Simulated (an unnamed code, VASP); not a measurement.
**CsPbCl3 in two plane-wave programs**

One calculation is typed for both programs; each brings its own data sets. How far apart do they land? The cell is taken from a series of runs on this material, whose earlier steps may have relaxed, scaled, displaced or heated it; both programs get it as it stands.

Program: the unnamed code. Level of theory: plane waves, with VASP 6.6.1 beside it; LDA, spin-orbit coupling. Results are calculated unless marked as measured.

### 1. The structure

The structure is cubic, space group Pm-3m (No. 221). The conventional cell has a = 5.605 Å, b = 5.605 Å, c = 5.605 Å, α = 90.00°, β = 90.00°, γ = 90.00°. Nearest to Cs lie 12 Cl at 3.96 Å. Nearest to Pb lie 6 Cl at 2.80 Å. Nearest to Cl lie 2 Pb at 2.80 Å and 4 Cs at 3.96 Å. Farther neighbours and most contacts between anions are not listed.

As a file:

```xyz
5
Lattice="5.6050 0.0000 0.0000 0.0000 5.6050 0.0000 0.0000 0.0000 5.6050" Properties=species:S:1:pos:R:3 pbc="T T T"
Cs    0.0000    0.0000    0.0000
Pb    2.8025    2.8025    2.8025
Cl    2.8025    2.8025    0.0000
Cl    0.0000    2.8025    2.8025
Cl    2.8025    0.0000    2.8025
```

### 2. VASP: relaxation of cell and atoms, LDA, spin-orbit coupling

The relaxed volume is the usual yardstick between codes: in a stiff, nearly cubic crystal its relative difference is about their pressure difference at one cell divided by the bulk modulus.

Lines of VASP's logs that name or quote its potential files are left out.

The input, INCAR:

```
SYSTEM = CsPbCl3
ALGO     = Normal         ! electronic algorithm
EDIFF    = 1E-6           ! SCF threshold, eV
EDIFFG   = -0.005         ! ionic threshold
ENCUT    = 600            ! plane-wave cutoff, eV
GGA_COMPAT= .False.      
IBRION   = 2              ! ionic algorithm
ISIF     = 3              ! what is computed and relaxed
ISMEAR   = 0              ! smearing method
LASPH    = .True.         ! aspherical terms in the spheres
LCHARG   = .False.        ! write CHGCAR
LORBIT   = 11             ! projections on sites
LORBMOM  = .True.       
LREAL    = .False.        ! projectors in reciprocal space
LSORBIT  = .True.         ! spin-orbit coupling
LWAVE    = .False.        ! write WAVECAR
MAGMOM   = 0 0 0 0 0 0 0 0 0 0 0 0 0 0 0 ! initial moments
NELM     = 150            ! most SCF steps
NSW      = 80             ! ionic steps
PREC     = Accurate       ! precision mode
SIGMA    = 0.02           ! smearing width, eV
```

The input, POSCAR:

```
CsPbCl3
1.0
    5.6050000000      0.0000000000      0.0000000000
    0.0000000000      5.6050000000      0.0000000000
    0.0000000000      0.0000000000      5.6050000000
Cs Pb Cl
1 1 3
Direct
    0.0000000000      0.0000000000      0.0000000000
    0.5000000000      0.5000000000      0.5000000000
    0.5000000000      0.5000000000      0.0000000000
    0.0000000000      0.5000000000      0.5000000000
    0.5000000000      0.0000000000      0.5000000000
```

The input, KPOINTS:

```
k-points
0
Gamma
  4 4 4
  0 0 0
```

PAW data sets: Cs_sv, Pb_d and Cl (LDA family, release 64).

Launch:

```sh
mpirun -np 1 vasp_ncl > vasp.out
```

Numbers of over 12 decimals in the logs are rounded to 6 here.

The program printed:

```text
[banner, memory and clock lines left out]
POSCAR found type information on POSCAR CsPbCl
 POSCAR found :  3 types and       5 ions
 LDA part: xc-table for (Slater(with rela. corr.)+CA(PZ))
 , standard interpolation
 POSCAR, INCAR and KPOINTS ok, starting setup
 FFT: planning ... GRIDC
 FFT: planning ... GRID_SOFT
 FFT: planning ... GRID
 WAVECAR not read
 entering main loop
N       E                     dE             d eps       ncg     rms          rms(c)
DAV:   1     0.458579309896E+03    0.45858E+03   -0.20616E+04  1040   0.172E+03
DAV:   2     0.526336637161E+02   -0.40595E+03   -0.39213E+03  1228   0.382E+02
DAV:   3    -0.169355012582E+02   -0.69569E+02   -0.69018E+02  1336   0.176E+02
DAV:   4    -0.205366401950E+02   -0.36011E+01   -0.35859E+01  1368   0.475E+01
DAV:   5    -0.206577978690E+02   -0.12116E+00   -0.12107E+00  1400   0.815E+00    0.526E+00
DAV:   6    -0.199358711914E+02    0.72193E+00   -0.15650E+00  1528   0.117E+01    0.345E+00
DAV:   7    -0.198842624666E+02    0.51609E-01   -0.50676E-01  1632   0.544E+00    0.166E+00
DAV:   8    -0.198805272066E+02    0.37353E-02   -0.66591E-02  1544   0.243E+00    0.588E-01
DAV:   9    -0.198790469675E+02    0.14802E-02   -0.29764E-03  1552   0.500E-01    0.155E-01
DAV:  10    -0.198788055691E+02    0.24140E-03   -0.35317E-03  1536   0.485E-01    0.772E-02
DAV:  11    -0.198788174893E+02   -0.11920E-04   -0.79895E-04  1544   0.252E-01    0.169E-02
DAV:  12    -0.198788089127E+02    0.85766E-05   -0.94665E-05  1488   0.742E-02    0.814E-03
DAV:  13    -0.198788078655E+02    0.10472E-05   -0.10290E-05  1552   0.422E-02    0.691E-03
DAV:  14    -0.198788077168E+02    0.14865E-06   -0.26593E-06  1216   0.132E-02
   1 F= -.19878808E+02 E0= -.19878808E+02  d E =-.198788E+02  mag=    -0.0000     0.0000    -0.0000
       N       E                     dE             d eps       ncg     rms          rms(c)
DAV:   1    -0.203851631106E+02   -0.50636E+00   -0.12571E+01  1352   0.400E+01    0.408E+00
DAV:   2    -0.199682925772E+02    0.41687E+00   -0.97170E-01  1312   0.115E+01    0.128E+00
DAV:   3    -0.199073867267E+02    0.60906E-01   -0.23835E-01  1304   0.607E+00    0.596E-01
DAV:   4    -0.199056499983E+02    0.17367E-02   -0.14641E-02  1568   0.117E+00    0.258E-01
DAV:   5    -0.199053734125E+02    0.27659E-03   -0.14485E-03  1476   0.338E-01    0.125E-01
DAV:   6    -0.199053467805E+02    0.26632E-04   -0.10354E-04  1412   0.724E-02    0.489E-02
DAV:   7    -0.199053393460E+02    0.74345E-05   -0.15432E-05  1380   0.390E-02    0.103E-02
DAV:   8    -0.199053380248E+02    0.13211E-05   -0.49426E-06  1376   0.277E-02    0.268E-03
DAV:   9    -0.199053382123E+02   -0.18749E-06   -0.17558E-06  1016   0.797E-03
   2 F= -.19905338E+02 E0= -.19905338E+02  d E =-.265305E-01  mag=     0.0000     0.0000    -0.0000
       N       E                     dE             d eps       ncg     rms          rms(c)
DAV:   1    -0.199174646495E+02   -0.12127E-01   -0.31050E-01  1328   0.660E+00    0.625E-01
DAV:   2    -0.199074532310E+02    0.10011E-01   -0.23534E-02  1348   0.173E+00    0.199E-01
DAV:   3    -0.199059230804E+02    0.15302E-02   -0.58210E-03  1308   0.927E-01    0.905E-02
DAV:   4    -0.199058779020E+02    0.45178E-04   -0.31889E-04  1588   0.175E-01    0.429E-02
DAV:   5    -0.199058695936E+02    0.83084E-05   -0.32457E-05  1492   0.542E-02    0.215E-02
DAV:   6    -0.199058686561E+02    0.93749E-06   -0.24949E-06  1160   0.118E-02
   3 F= -.19905869E+02 E0= -.19905869E+02  d E =-.270609E-01  mag=     0.0000    -0.0000     0.0000
[... lines that VASP prints between these steps are left out, but for these:]
 reached required accuracy - stopping structural energy minimisation
```

OUTCAR, selected parts (step 2):

```text
 ion  position               nearest neighbor table
   1  0.000  0.000  0.000-
   2  0.500  0.500  0.500-   3 2.80   4 2.80   5 2.80   3 2.80   5 2.80   4 2.80
   3  0.500  0.500  0.000-   2 2.80   2 2.80
   4  0.000  0.500  0.500-   2 2.80   2 2.80
   5  0.500  0.000  0.500-   2 2.80   2 2.80

The overall configuration has the point symmetry O_h .

----------------------------------------------------------------------------------------

  volume of cell :     176.0868

  direct lattice vectors                    reciprocal lattice vectors
     5.605000000  0.000000000  0.000000000     0.178412132  0.000000000  0.000000000
     0.000000000  5.605000000  0.000000000     0.000000000  0.178412132  0.000000000
     0.000000000  0.000000000  5.605000000     0.000000000  0.000000000  0.178412132

 Following reciprocal coordinates:
            Coordinates               Weight
  0.000000  0.000000  0.000000      1.000000
  0.250000  0.000000  0.000000      6.000000
  0.500000  0.000000  0.000000      3.000000
  0.250000  0.250000  0.000000     12.000000
  0.500000  0.250000  0.000000     12.000000
  0.500000  0.500000  0.000000      3.000000
  0.250000  0.250000  0.250000      8.000000
  0.500000  0.250000  0.250000     12.000000
  0.500000  0.500000  0.250000      6.000000
  0.500000  0.500000  0.500000      1.000000
[...]
POSITION                                       TOTAL-FORCE (eV/Angst)
 -----------------------------------------------------------------------------------
      0.00000      0.00000      0.00000         0.000000      0.000000      0.000000
      2.76321      2.76321      2.76321        -0.000000     -0.000000      0.000000
      2.76321      2.76321     -0.00000         0.000000      0.000000      0.000000
      0.00000      2.76321      2.76321        -0.000000      0.000000      0.000000
      2.76321     -0.00000      2.76321         0.000000      0.000000      0.000000
 -----------------------------------------------------------------------------------
    total drift:                                0.000000     -0.000000     -0.000000

  FREE ENERGIE OF THE ION-ELECTRON SYSTEM (eV)
  ---------------------------------------------------
  free  energy   TOTEN  =       -19.9058686561 eV

  energy  without entropy=      -19.9058686561  energy(sigma->0) =      -19.90586866

 reached required accuracy - stopping structural energy minimisation

 orbital moment (x)

 # of ion     p       d       tot
 ----------------------------------------
  1        -0.000   0.000  -0.000
  2        -0.000  -0.000  -0.000
  3        -0.000   0.000  -0.000
  4        -0.000   0.000  -0.000
  5        -0.000   0.000  -0.000
 ----------------------------------------
           -0.000  -0.000  -0.000

 orbital moment (y)

 # of ion     p       d       tot
 ----------------------------------------
  1        -0.000   0.000  -0.000
  2         0.000   0.000   0.000
  3         0.000   0.000   0.000
  4        -0.000   0.000  -0.000
  5        -0.000   0.000  -0.000
 ----------------------------------------
           -0.000   0.000  -0.000

 orbital moment (z)

 # of ion     p       d       tot
 ----------------------------------------
  1         0.000   0.000   0.000
  2         0.000   0.000   0.000
  3         0.000   0.000   0.000
  4         0.000   0.000   0.000
  5         0.000   0.000   0.000
 ----------------------------------------
            0.000   0.000   0.000

 Spin-Orbit-Coupling matrix elements

 Ion:    1  E_soc:     -0.2943168
 l=   1
     0.0000000    -0.0490408    -0.0490408
    -0.0490408     0.0000000    -0.0490408
    -0.0490408    -0.0490408     0.0000000
 l=   2
     0.0000000    -0.0000024     0.0000000    -0.0000024    -0.0000096
    -0.0000024     0.0000000    -0.0000072    -0.0000024    -0.0000024
     0.0000000    -0.0000072     0.0000000    -0.0000072     0.0000000
    -0.0000024    -0.0000024    -0.0000072     0.0000000    -0.0000024
    -0.0000096    -0.0000024     0.0000000    -0.0000024     0.0000000
 l=   3
     0.0000000     0.0000000     0.0000000     0.0000000     0.0000000     0.0000000     0.0000000
     0.0000000     0.0000000     0.0000000     0.0000000     0.0000000     0.0000000     0.0000000
     0.0000000     0.0000000     0.0000000     0.0000000     0.0000000     0.0000000     0.0000000
     0.0000000     0.0000000     0.0000000     0.0000000     0.0000000     0.0000000     0.0000000
     0.0000000     0.0000000     0.0000000     0.0000000     0.0000000     0.0000000     0.0000000
     0.0000000     0.0000000     0.0000000     0.0000000     0.0000000     0.0000000     0.0000000
     0.0000000     0.0000000     0.0000000     0.0000000     0.0000000     0.0000000     0.0000000

 Ion:    2  E_soc:     -0.7276095
 l=   1
     0.0000000    -0.0533248    -0.0533248
    -0.0533248     0.0000000    -0.0533248
    -0.0533248    -0.0533248     0.0000000
 l=   2
     0.0000000    -0.0137038     0.0000000    -0.0137038    -0.0542397
    -0.0137038     0.0000000    -0.0406797    -0.0137038    -0.0135599
     0.0000000    -0.0406797     0.0000000    -0.0406797     0.0000000
    -0.0137038    -0.0137038    -0.0406797     0.0000000    -0.0135599
    -0.0542397    -0.0135599     0.0000000    -0.0135599     0.0000000
 l=   3
     0.0000000     0.0000000     0.0000000     0.0000000     0.0000000     0.0000000     0.0000000
     0.0000000     0.0000000     0.0000000     0.0000000     0.0000000     0.0000000     0.0000000
     0.0000000     0.0000000     0.0000000     0.0000000     0.0000000     0.0000000     0.0000000
     0.0000000     0.0000000     0.0000000     0.0000000     0.0000000     0.0000000     0.0000000
     0.0000000     0.0000000     0.0000000     0.0000000     0.0000000     0.0000000     0.0000000
     0.0000000     0.0000000     0.0000000     0.0000000     0.0000000     0.0000000     0.0000000
     0.0000000     0.0000000     0.0000000     0.0000000     0.0000000     0.0000000     0.0000000

 Ion:    3  E_soc:     -0.0047069
 l=   1
     0.0000000    -0.0009485    -0.0004564
    -0.0009485     0.0000000    -0.0009485
    -0.0004564    -0.0009485     0.0000000
 l=   2
     0.0000000     0.0000000     0.0000000     0.0000000     0.0000000
     0.0000000     0.0000000     0.0000000     0.0000000     0.0000000
     0.0000000     0.0000000     0.0000000     0.0000000     0.0000000
     0.0000000     0.0000000     0.0000000     0.0000000     0.0000000
     0.0000000     0.0000000     0.0000000     0.0000000     0.0000000
 l=   3
     0.0000000     0.0000000     0.0000000     0.0000000     0.0000000     0.0000000     0.0000000
     0.0000000     0.0000000     0.0000000     0.0000000     0.0000000     0.0000000     0.0000000
     0.0000000     0.0000000     0.0000000     0.0000000     0.0000000     0.0000000     0.0000000
     0.0000000     0.0000000     0.0000000     0.0000000     0.0000000     0.0000000     0.0000000
     0.0000000     0.0000000     0.0000000     0.0000000     0.0000000     0.0000000     0.0000000
     0.0000000     0.0000000     0.0000000     0.0000000     0.0000000     0.0000000     0.0000000
     0.0000000     0.0000000     0.0000000     0.0000000     0.0000000     0.0000000     0.0000000

 Ion:    4  E_soc:     -0.0047069
 l=   1
     0.0000000    -0.0004564    -0.0009485
    -0.0004564     0.0000000    -0.0009485
    -0.0009485    -0.0009485     0.0000000
 l=   2
     0.0000000     0.0000000     0.0000000     0.0000000     0.0000000
     0.0000000     0.0000000     0.0000000     0.0000000     0.0000000
     0.0000000     0.0000000     0.0000000     0.0000000     0.0000000
     0.0000000     0.0000000     0.0000000     0.0000000     0.0000000
     0.0000000     0.0000000     0.0000000     0.0000000     0.0000000
 l=   3
     0.0000000     0.0000000     0.0000000     0.0000000     0.0000000     0.0000000     0.0000000
     0.0000000     0.0000000     0.0000000     0.0000000     0.0000000     0.0000000     0.0000000
     0.0000000     0.0000000     0.0000000     0.0000000     0.0000000     0.0000000     0.0000000
     0.0000000     0.0000000     0.0000000     0.0000000     0.0000000     0.0000000     0.0000000
     0.0000000     0.0000000     0.0000000     0.0000000     0.0000000     0.0000000     0.0000000
     0.0000000     0.0000000     0.0000000     0.0000000     0.0000000     0.0000000     0.0000000
     0.0000000     0.0000000     0.0000000     0.0000000     0.0000000     0.0000000     0.0000000

 Ion:    5  E_soc:     -0.0047069
 l=   1
     0.0000000    -0.0009485    -0.0009485
    -0.0009485     0.0000000    -0.0004564
    -0.0009485    -0.0004564     0.0000000
 l=   2
     0.0000000     0.0000000     0.0000000     0.0000000     0.0000000
     0.0000000     0.0000000     0.0000000     0.0000000     0.0000000
     0.0000000     0.0000000     0.0000000     0.0000000     0.0000000
     0.0000000     0.0000000     0.0000000     0.0000000     0.0000000
     0.0000000     0.0000000     0.0000000     0.0000000     0.0000000
 l=   3
     0.0000000     0.0000000     0.0000000     0.0000000     0.0000000     0.0000000     0.0000000
     0.0000000     0.0000000     0.0000000     0.0000000     0.0000000     0.0000000     0.0000000
     0.0000000     0.0000000     0.0000000     0.0000000     0.0000000     0.0000000     0.0000000
     0.0000000     0.0000000     0.0000000     0.0000000     0.0000000     0.0000000     0.0000000
     0.0000000     0.0000000     0.0000000     0.0000000     0.0000000     0.0000000     0.0000000
     0.0000000     0.0000000     0.0000000     0.0000000     0.0000000     0.0000000     0.0000000
     0.0000000     0.0000000     0.0000000     0.0000000     0.0000000     0.0000000     0.0000000

 total charge
# of ion       s       p       d       tot
------------------------------------------
    1        1.825   4.683   0.015   6.523
    2        1.511   0.498   9.865  11.875
    3        1.598   3.499   0.000   5.097
    4        1.598   3.499   0.000   5.097
    5        1.598   3.499   0.000   5.097
--------------------------------------------------
tot          8.131  15.678   9.880  33.689

 magnetization (x)
# of ion       s       p       d       tot
------------------------------------------
    1       -0.000   0.000  -0.000  -0.000
    2        0.000  -0.000  -0.000  -0.000
    3        0.000   0.000   0.000   0.000
    4        0.000   0.000   0.000   0.000
    5        0.000  -0.000   0.000   0.000
--------------------------------------------------
tot         -0.000   0.000  -0.000  -0.000

 magnetization (y)
# of ion       s       p       d       tot
------------------------------------------
    1        0.000   0.000  -0.000   0.000
    2        0.000  -0.000  -0.000  -0.000
    3        0.000   0.000   0.000   0.000
    4       -0.000   0.000   0.000  -0.000
    5        0.000   0.000   0.000   0.000
--------------------------------------------------
tot          0.000   0.000  -0.000  -0.000

 magnetization (z)
# of ion       s       p       d       tot
------------------------------------------
    1        0.000   0.000  -0.000   0.000
    2        0.000  -0.000  -0.000  -0.000
    3        0.000   0.000   0.000   0.000
    4       -0.000   0.000   0.000  -0.000
    5        0.000   0.000   0.000   0.000
--------------------------------------------------
tot          0.000   0.000  -0.000   0.000
```

The gap is read on the k-mesh alone, so it is an upper bound where the band edges lie off the mesh. VASP adds spin-orbit coupling inside the spheres on scalar-relativistic partial waves, which describe the 6p1/2 states imperfectly, so such gaps can be off by a tenth of an eV or more.

[end of part 1 of 2]

[Lines on the potential files, build, host, timing and source positions are cut from VASP's logs without a mark.]

[Logs are printed without paths, hosts, clocks, repeated set-up lines and the standing remarks that a program may print on its own settings, such as how far it seeks lower states.]

[Hosts, paths, dates, database ids (printed as entryN), source tags and the programs' standing remarks are cut or masked in the printed files.]

[VASP runs that did not converge can be left out without a line of their own.]
